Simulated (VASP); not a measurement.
LaN, 2 atoms in the cell. The typed cell holds 2 atoms: a = 3.741 Å, b = 3.741 Å, c = 3.741 Å, α = 60.00°, β = 60.00°, γ = 60.00°.  The cell isn't the ideal one: atoms moved at random, drawn with an rms of 0.05 Å.

```yaml
Program: VASP 6.6.1
Task: single point
Functional: PBE
Potentials_or_basis: VASP PAW PBE potentials, release 64 (La, N)
Cutoff: 520 eV
k_mesh: 9 × 9 × 9
Occupations: fermi-dirac, width 0.05 eV
Spin: no spin polarisation
Further_INCAR_settings: ALGO = Normal; EDIFF = 1e-07; NBANDS = 15
```

Potentials or basis: VASP PAW PBE potentials, release 64 (La, N).

Launch:

```console
$ cat potpaw_PBE.64/La/POTCAR potpaw_PBE.64/N/POTCAR > POTCAR
$ mpirun -np 1 vasp_std > vasp.out
```

Hardware: 1 thread of Intel(R) Xeon(R) Platinum 8488C (Sapphire Rapids), on a shared host.

Question: Estimate the wall time of this run.

Answer: Wall time 3.1 min on 1 thread of Intel(R) Xeon(R) Platinum 8488C (Sapphire Rapids), on a shared host, peak memory 0.37 GiB. Counts: scf iterations 15, k points 365.
